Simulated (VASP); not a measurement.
A run of VASP 6.6.1 is set up as follows.

Contents of INCAR:

```
PREC = Accurate
ENCUT = 520
EDIFF = 1E-6
ISMEAR = 0
SIGMA = 0.05
LREAL = False
LASPH = True
NELM = 60
ALGO = Normal
ISIF = 2
LWAVE = False
LCHARG = False
GGA = PE
NBANDS = 11
```

File KPOINTS:

```
Automatic mesh
0
Gamma
  10 10 10
```

Contents of POSCAR:

```
Si
1.0
    0.0000000000      2.5721039873      2.8689247874
    2.5721039873      0.0000000000      2.8689247874
    2.5721039873      2.5721039873      0.0000000000
Si
2
Direct
    0.5000000000      0.5000000000      0.5000000000
    0.7500000000      0.7500000000      0.7500000000
```

Potentials or basis: VASP PAW PBE potentials, release 64 (Si).

Run with:

```bash
$ cat potpaw_PBE.64/Si/POTCAR > POTCAR
$ mpirun -np 1 vasp_std > vasp.out
```

**Question.** Predict the pressure.

**Answer.** 7.2 GPa.

**Question.** What does it give for the band gap on the k mesh?

**Answer.** Zero (bands 4 and 5 overlap by 0.13 eV).

Stress tensor (GPa, compression positive):
```
11.32  0.00  0.00
 0.00 11.32  0.00
 0.00  0.00 -0.99
```

Caveat: the cell stands under pressure; semilocal functionals underestimate gaps, so a narrow gap can read as zero.

Time and hardware: the PBE single point behind this (2 atoms in its input) took 62 s on one MPI rank of Intel Xeon 8259CL. The host was shared with other jobs, which can slow a run.
